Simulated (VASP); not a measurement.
# RbLuSe2 (P1) in VASP: further runs

Runs on RbLuSe2. Level: PBEsol. Tasks: single point.

All numbers are computed with VASP 6.6.1; they aren't measurements. Logs are shortened: lines on timing, memory, paths and dates and some standing lists are left out, and cuts for length are marked.

**1. The cell of the first run**

The typed cell holds 4 atoms: a = 8.283 Å, b = 8.283 Å, c = 8.283 Å, α = 28.95°, β = 28.95°, γ = 28.95°.

**2. Single point, PBEsol**

File INCAR:

```
SYSTEM = RbLuSe2
ALGO     = Normal         ! electronic algorithm
EDIFF    = 1E-6           ! SCF threshold, eV
ENCUT    = 520            ! plane-wave cutoff, eV
GGA      = PS             ! functional
ISIF     = 2              ! what is computed and relaxed
ISMEAR   = -1             ! smearing method
LASPH    = .True.         ! aspherical terms in the spheres
LCHARG   = .False.        ! write CHGCAR
LREAL    = .False.        ! projectors in reciprocal space
LWAVE    = .False.        ! write WAVECAR
NBANDS   = 31             ! bands
NELM     = 100            ! most SCF steps
PREC     = Accurate       ! precision mode
SIGMA    = 0.02           ! smearing width, eV
```

File KPOINTS:

```
k-points
0
Gamma
  4 4 4
  0 0 0
```

File POSCAR:

```
RbLuSe2
1.0
    2.0707466430      1.1955461318      7.9305396272
   -2.0707466430      1.1955461318      7.9305396272
    0.0000000000     -2.3910922635      7.9305396272
Rb Lu Se
1 1 2
Direct
   -0.0008157129      0.0125572413     -0.0043053383
    0.5047002704      0.5000077600      0.4917074164
    0.2224933928      0.2252923832      0.2430774259
    0.7625981816      0.7681290369      0.7709702520
```

Potentials or basis: VASP PAW PBE potentials, release 64 (Rb_sv, Lu, Se).

On the command line:

```console
cat potpaw_PBE.64/Rb_sv/POTCAR potpaw_PBE.64/Lu/POTCAR potpaw_PBE.64/Se/POTCAR > POTCAR
mpirun -np 1 vasp_std > vasp.out
```

OUTCAR:

```text
SYSTEM = RbLuSe2
   EDIFF = 1E-6
   ENCUT = 520
   GGA = PS
   ISIF = 2
   ISMEAR = -1
   LASPH = .True.
   LREAL = .False.
   NELM = 100
   PREC = Accurate

 ion  position               nearest neighbor table
   1  0.999  0.013  0.996-   4 3.32   4 3.34   4 3.37   3 3.42   3 3.48   3 3.50   2 4.54   2 4.56
                             2 4.57   2 4.69   2 4.71   2 4.72
   2  0.505  0.500  0.492-   3 2.80   4 2.81   3 2.83   4 2.85   4 2.88   3 2.91   1 4.54   1 4.56
                             1 4.57   1 4.69   1 4.71   1 4.72
   3  0.222  0.225  0.243-   2 2.80   2 2.83   2 2.91   1 3.42   1 3.48   1 3.50
   4  0.763  0.768  0.771-   2 2.81   2 2.85   2 2.88   1 3.32   1 3.34   1 3.37

  LATTYP: Found a trigonal (rhomboedric) cell.
 ALAT       =     8.2831624994
 COS(alpha) =     0.8750053097

  Lattice vectors:

 A1 = (   2.0707466430,   1.1955461318,   7.9305396272)
 A2 = (  -2.0707466430,   1.1955461318,   7.9305396272)
 A3 = (   0.0000000000,  -2.3910922635,   7.9305396272)

Analysis of symmetry for initial positions (statically):
=====================================================================
 Subroutine PRICEL returns:
 Original cell was already a primitive cell.

 Routine SETGRP: Setting up the symmetry group for a
 trigonal (rhombohedral) supercell.

 Subroutine GETGRP returns: Found  1 space group operations
 (whereof  1 operations were pure point group operations)
 out of a pool of 12 trial point group operations.

The static configuration has the point symmetry C_1 .

Analysis of symmetry for dynamics (positions and initial velocities):
=====================================================================
 Subroutine PRICEL returns:
 Original cell was already a primitive cell.

 Routine SETGRP: Setting up the symmetry group for a
 trigonal (rhombohedral) supercell.

 Subroutine GETGRP returns: Found  1 space group operations
 (whereof  1 operations were pure point group operations)
 out of a pool of 12 trial point group operations.

The dynamic configuration has the point symmetry C_1 .

 Subroutine INISYM returns: Found  1 space group operations
 (whereof  1 operations are pure point group operations),
 and found     1 'primitive' translations

----------------------------------------------------------------------------------------

                                     Primitive cell

  volume of cell :     117.8005

  direct lattice vectors                    reciprocal lattice vectors
     2.070746643  1.195546132  7.930539627     0.241458800  0.139406303  0.042031608
    -2.070746643  1.195546132  7.930539627    -0.241458800  0.139406303  0.042031608
     0.000000000 -2.391092264  7.930539627     0.000000000 -0.278812607  0.042031608

  length of vectors
     8.283162499  8.283162499  8.283162499     0.281962986  0.281962986  0.281962986

  position of ions in fractional coordinates (direct lattice)
     0.999184287  0.012557241  0.995694662
     0.504700270  0.500007760  0.491707416
     0.222493393  0.225292383  0.243077426
     0.762598182  0.768129037  0.770970252

  ion indices of the primitive-cell ions
   primitive index   ion index
                 1           1
                 2           2
                 3           3
                 4           4

----------------------------------------------------------------------------------------

 KPOINTS: k-points

Automatic generation of k-mesh.
 Grid dimensions read from file:
 generate k-points for:    4    4    4

 Generating k-lattice:

  Cartesian coordinates                     Fractional coordinates (reciprocal lattice)
     0.060364700  0.034851576  0.010507902     0.250000000 -0.000000000  0.000000000
    -0.060364700  0.034851576  0.010507902    -0.000000000  0.250000000  0.000000000
     0.000000000 -0.069703152  0.010507902     0.000000000  0.000000000  0.250000000

  Length of vectors
     0.070490747  0.070490747  0.070490747

  Shift w.r.t. Gamma in fractional coordinates (k-lattice)
     0.000000000  0.000000000  0.000000000

 Subroutine IBZKPT returns following result:
 ===========================================

 Found     36 irreducible k-points:

 Following reciprocal coordinates:
            Coordinates               Weight
  0.000000  0.000000  0.000000      1.000000
  0.250000  0.000000  0.000000      2.000000
  0.000000  0.250000  0.000000      2.000000
  0.000000  0.000000  0.250000      2.000000
  0.500000  0.000000  0.000000      1.000000
  0.000000  0.500000  0.000000      1.000000
[... 16 lines left out ...]
  0.250000  0.250000  0.250000      2.000000
  0.500000  0.250000  0.250000      2.000000
 [... further k-points ...]
   k-points           NKPTS =     36   k-points in BZ     NKDIM =     36   number of bands    NBANDS=     31
   number of dos      NEDOS =    301   number of ions     NIONS =      4
   total plane-waves  NPLWV = 262144
   dimension x,y,z NGX =    64 NGY =   64 NGZ =   64
   dimension x,y,z NGXF=   128 NGYF=  128 NGZF=  128
   ions per type =               1   1   2
   NGX,Y,Z   is equivalent  to a cutoff of  12.85, 12.85, 12.85 a.u.
   NGXF,Y,Z  is equivalent  to a cutoff of  25.69, 25.69, 25.69 a.u.
 SYSTEM =  RbLuSe2
   PREC   = accura    normal or accurate (medium, high low for compatibility)
   ISTART =      0    job   : 0-new  1-cont  2-samecut
   ICHARG =      2    charge: 1-file 2-atom 10-const
   ISPIN  =      1    spin polarized calculation?
   LNONCOLLINEAR =      F non collinear calculations
   LSORBIT =      F    spin-orbit coupling
   LASPH  =      T    aspherical Exc in radial PAW
   ENCUT  =  520.0 eV  38.22 Ry    6.18 a.u.  15.40 15.40 15.40*2*pi/ulx,y,z
   NELM   =    100;   NELMIN=  2; NELMDL= -5     # of ELM steps
   EDIFF  = 0.1E-05   stopping-criterion for ELM
   LREAL  =      F    real-space projection
   EDIFFG = 0.1E-04   stopping-criterion for IOM
   NSW    =      0    number of steps for IOM
   IBRION =     -1    ionic relax: 0-MD 1-quasi-New 2-CG
   NFREE  =      0    steps in history (QN), initial steepest desc. (CG)
   ISIF   =      2    stress and relaxation
   ISYM   =      2    0-nonsym 1-usesym 2-fastsym
   POTIM  = 0.5000    time-step for ionic-motion
   TEBEG  =    0.0;   TEEND  =   0.0 temperature during run
   PSTRESS=    0.0 pullay stress
   NELECT =      46.0000    total number of electrons
   NUPDOWN=      -1.0000    fix difference up-down
   EMIN   =  10.00;   EMAX   =-10.00  energy-range for DOS
   EFERMI =   0.00;   METHOD = LEGACY
   ISMEAR =    -1;   SIGMA  =   0.02  broadening in eV -4-tet -1-fermi 0-gaus
   EFERMI_NEDOS =   21; number of points for ismear=-14 and -15
   IALGO  =     38    algorithm
   IMIX   =      4    mixing-type and parameters
     AMIX     =   0.40;   BMIX     =  1.00
     AMIX_MAG =   1.60;   BMIX_MAG =  1.00
  volume/ion in A,a.u.               =      29.45       198.74
  Fermi-wavevector in a.u.,A,eV,Ry     =   1.196589  2.261225 19.481165  1.431825
  Thomas-Fermi vector in A             =   2.332525
   LORBIT       =      0    0 simple, 1 ext, 2 COOP (PROOUT), +10 PAW based schemes
   GGA     = PS    functional components
   LHFCALC =     F    Hartree Fock is set to
   AEXX    =    0.0000 exact exchange contribution
   IVDW    =     0    specifies the selected vdW correction
   LEPSILON=     F    determine dielectric tensor
   LRPA    =     F    only Hartree local field effects (RPA)
 non-spin polarized calculation
  energy-cutoff  :      520.00
  volume of cell :      117.80
 maximum number of plane-waves:      3209
 NGX is ok and might be reduce to    64
   NGX = 31   NGY = 31   NGZ = 31

 number of electron      46.0000006 magnetization

 Free energy of the ion-electron system (eV)
  ---------------------------------------------------
  ext. energy  EPLUGINS =         0.00000000
  ---------------------------------------------------
  free energy    TOTEN  =       -20.34001856 eV

  energy without entropy =      -20.34001856  energy(sigma->0) =      -20.34001856

 E-fermi :   2.0349     XC(G=0):  -9.1767

 val. band max:        1.4621551229   @ k =   0.0000   0.0000   0.0000
 cond. band min:       3.2791587741   @ k =   0.0000   0.5000   0.5000
 fundamental gap:      1.8170036512
 Fermi energy:         2.0348630680

 k-point     1 :       0.0000    0.0000    0.0000
  band No.  band energies     occupation
      1     -54.1599      2.00000
      2     -24.8594      2.00000
      3     -24.8542      2.00000
      4     -24.7833      2.00000
      5     -24.7778      2.00000
      6     -10.6581      2.00000
[... 23 lines left out ...]
     30       6.6030      0.00000
     31       7.2580      0.00000

 k-point     2 :       0.2500    0.0000    0.0000
  band No.  band energies     occupation
      1     -54.1591      2.00000
      2     -24.8495      2.00000
      3     -24.8371      2.00000
      4     -24.8174      2.00000
      5     -24.7897      2.00000
      6     -10.4041      2.00000
[... 23 lines left out ...]
     30       6.9858      0.00000
     31       7.6576      0.00000

 k-point     3 :       0.0000    0.2500    0.0000
  band No.  band energies     occupation
      1     -54.1591      2.00000
      2     -24.8495      2.00000
      3     -24.8370      2.00000
      4     -24.8166      2.00000
      5     -24.7906      2.00000
      6     -10.4029      2.00000
[... 23 lines left out ...]
     30       6.9856      0.00000
     31       7.6519      0.00000

 k-point     4 :       0.0000    0.0000    0.2500
  band No.  band energies     occupation
      1     -54.1591      2.00000
      2     -24.8496      2.00000
      3     -24.8371      2.00000
      4     -24.8204      2.00000
      5     -24.7862      2.00000
      6     -10.4085      2.00000
[... 635 lines left out ...]
     30       7.2712      0.00000
     31       7.6408      0.00000

 k-point    23 :       0.2500    0.2500    0.2500
  band No.  band energies     occupation
      1     -54.1599      2.00000
      2     -24.8659      2.00000
      3     -24.8476      2.00000
      4     -24.7833      2.00000
      5     -24.7778      2.00000
      6     -10.7685      2.00000
[... 23 lines left out ...]
     30       6.8652      0.00000
     31       7.2322      0.00000

 k-point    24 :       0.5000    0.2500    0.2500
  band No.  band energies     occupation
      1     -54.1591      2.00000
      2     -24.8528      2.00000
      3     -24.8335      2.00000
      4     -24.8177      2.00000
      5     -24.7897      2.00000
      6     -10.4520      2.00000
[... 23 lines left out ...]
     30       7.0724      0.00000
     31       7.1725      0.00000

 [... further k-points ...]

------------------------ aborting loop because EDIFF is reached ----------------------------------------

  FORCE on cell =-STRESS in cart. coord.  units (eV):
  Direction    XX          YY          ZZ          XY          YZ          ZX
  --------------------------------------------------------------------------------------
  -------------------------------------------------------------------------------------
  Total       -0.8065084     -0.8929883     -0.9885971     -0.0049755      0.1415459     -0.0274388
  in kB      -10.9691305    -12.1453227    -13.4456754     -0.0676705      1.9251324     -0.3731889
  external PRESSURE =     -12.1867095 kB  Pullay stress =       0.0000000 kB

 VOLUME and BASIS-vectors are now :
 -----------------------------------------------------------------------------
  energy-cutoff  :      520.00
  volume of cell :      117.80
      direct lattice vectors                 reciprocal lattice vectors
     2.070746643  1.195546132  7.930539627     0.241458800  0.139406303  0.042031608
    -2.070746643  1.195546132  7.930539627    -0.241458800  0.139406303  0.042031608
     0.000000000 -2.391092264  7.930539627     0.000000000 -0.278812607  0.042031608

 POSITION                                       TOTAL-FORCE (eV/Angst)
 -----------------------------------------------------------------------------------
      2.04305     -1.17121     15.92005         0.022254     -0.057372     -0.226280
      0.00972      0.02546     11.86738        -0.064007     -0.171335      0.149045
     -0.00580     -0.04587      5.47892         0.017516      0.170745     -0.124940
     -0.01145     -0.01341     18.25370         0.024237      0.057962      0.202175
 -----------------------------------------------------------------------------------
    total drift:                               -0.000012      0.000019     -0.000204

  FREE ENERGIE OF THE ION-ELECTRON SYSTEM (eV)
  ---------------------------------------------------
  free  energy   TOTEN  =       -20.3400185646 eV

  energy  without entropy=      -20.3400185646  energy(sigma->0) =      -20.34001856
```

Wall time 6.7 min (1 thread of Intel Xeon Platinum 8559C (Emerald Rapids), shared host); peak memory 0.64 GiB.

Results:

| Item | Value |
| --- | --- |
| Free energy | -20.3400 eV |
| Pressure | -1.2 GPa |
| Largest force | 0.236 eV/Å |
| Band gap on the k mesh | 1.82 eV (least direct gap 2.46 eV) |

Forces in eV/Å, atoms in the order of the input:
```
Rb   0.022 -0.057 -0.226
Lu  -0.064 -0.171  0.149
Se   0.018  0.171 -0.125
Se   0.024  0.058  0.202
```

Caveat: the k points lie up to 0.44 Å⁻¹ apart; the atoms stand as in a frame of molecular dynamics; the PAW data sets were made with another functional, which shifts forces and pressure a little; spin-orbit coupling is left out, which moves the levels of the heavy elements.

**3. Single point, PBEsol**

File INCAR:

```
  ALGO = Normal
  EDIFF = 1E-7
  ENCUT = 520
  GGA = PS
  ISIF = 2
  ISMEAR = -1
  LASPH = True
  LCHARG = False
  LREAL = False
  LWAVE = False
  NBANDS = 31
  NELM = 100
  PREC = Accurate
  SIGMA = 0.02
```

File KPOINTS:

```
k-points
0
Gamma
  4 4 4
```

File POSCAR:

```
RbLuSe2
1.0
    2.0707466430      1.1955461318      7.9305396272
   -2.0707466430      1.1955461318      7.9305396272
    0.0000000000     -2.3910922635      7.9305396272
Rb Lu Se
1 1 2
Direct
   -0.0050163962      0.0205709929     -0.0067942849
    0.5093031572      0.4955984386      0.4900008392
    0.2141488154      0.2245383046      0.2500312090
    0.7606454285      0.7675241068      0.7720204715
```

Potentials or basis: VASP PAW PBE potentials, release 64 (Rb_sv, Lu, Se).

On the command line:

```console
cat potpaw_PBE.64/Rb_sv/POTCAR potpaw_PBE.64/Lu/POTCAR potpaw_PBE.64/Se/POTCAR > POTCAR
mpirun -np 1 vasp_std > vasp.out
```

Run time: 7.7 min. Hardware: 1 thread of Intel Xeon Platinum 8559C (Emerald Rapids), shared host; peak memory 0.64 GiB.

Results (log left out):

| Quantity | Value |
| --- | --- |
| Free energy | -20.3228 eV |
| Pressure | -1.1 GPa |
| Largest force | 0.332 eV/Å |
| Band gap on the k mesh | 1.82 eV (least direct gap 2.46 eV) |

Forces in eV/Å, atoms in the order of the input:
```
Rb   0.046 -0.086 -0.284
Lu  -0.178 -0.236  0.150
Se   0.113  0.258 -0.071
Se   0.019  0.064  0.206
```

Stress tensor (GPa, compression positive):
```
-0.96  0.03  0.07
 0.03 -1.20  0.34
 0.07  0.34 -1.20
```

Levels at points of the mesh, in eV from the valence-band top:
| k point | band 19 | band 20 | band 21 | band 22 | band 23 | band 24 | band 25 | band 26 | band 27 | band 28 |
| --- | --- | --- | --- | --- | --- | --- | --- | --- | --- | --- |
| (0.00, 0.00, 0.00) | -1.66 | -1.64 | -0.37 | -0.03 | 0.00 | 2.46 | 2.98 | 3.16 | 3.22 | 4.69 |
| (0.50, 0.00, 0.00) | -2.61 | -1.53 | -1.46 | -1.39 | -0.99 | 2.21 | 3.86 | 4.40 | 4.81 | 5.38 |
| (0.00, 0.50, 0.00) | -2.62 | -1.52 | -1.47 | -1.36 | -1.01 | 2.23 | 3.83 | 4.41 | 4.80 | 5.36 |
| (0.00, 0.00, 0.50) | -2.65 | -1.51 | -1.49 | -1.36 | -1.03 | 2.25 | 3.84 | 4.46 | 4.82 | 5.40 |
| (0.50, 0.50, 0.00) | -2.41 | -1.76 | -1.57 | -0.95 | -0.92 | 1.86 | 3.88 | 4.77 | 4.79 | 4.97 |
| (0.50, 0.00, 0.50) | -2.38 | -1.73 | -1.53 | -0.99 | -0.92 | 1.84 | 3.86 | 4.73 | 4.78 | 4.98 |
| (0.00, 0.50, 0.50) | -2.38 | -1.73 | -1.54 | -1.00 | -0.89 | 1.82 | 3.86 | 4.77 | 4.80 | 4.96 |
| (0.50, 0.50, 0.50) | -1.63 | -1.61 | -1.27 | -0.13 | -0.10 | 2.97 | 3.20 | 3.26 | 3.75 | 4.58 |

Caveat: the k points lie up to 0.44 Å⁻¹ apart; the atoms stand as in a frame of molecular dynamics; the PAW data sets were made with another functional, which shifts forces and pressure a little; spin-orbit coupling is left out, which moves the levels of the heavy elements.
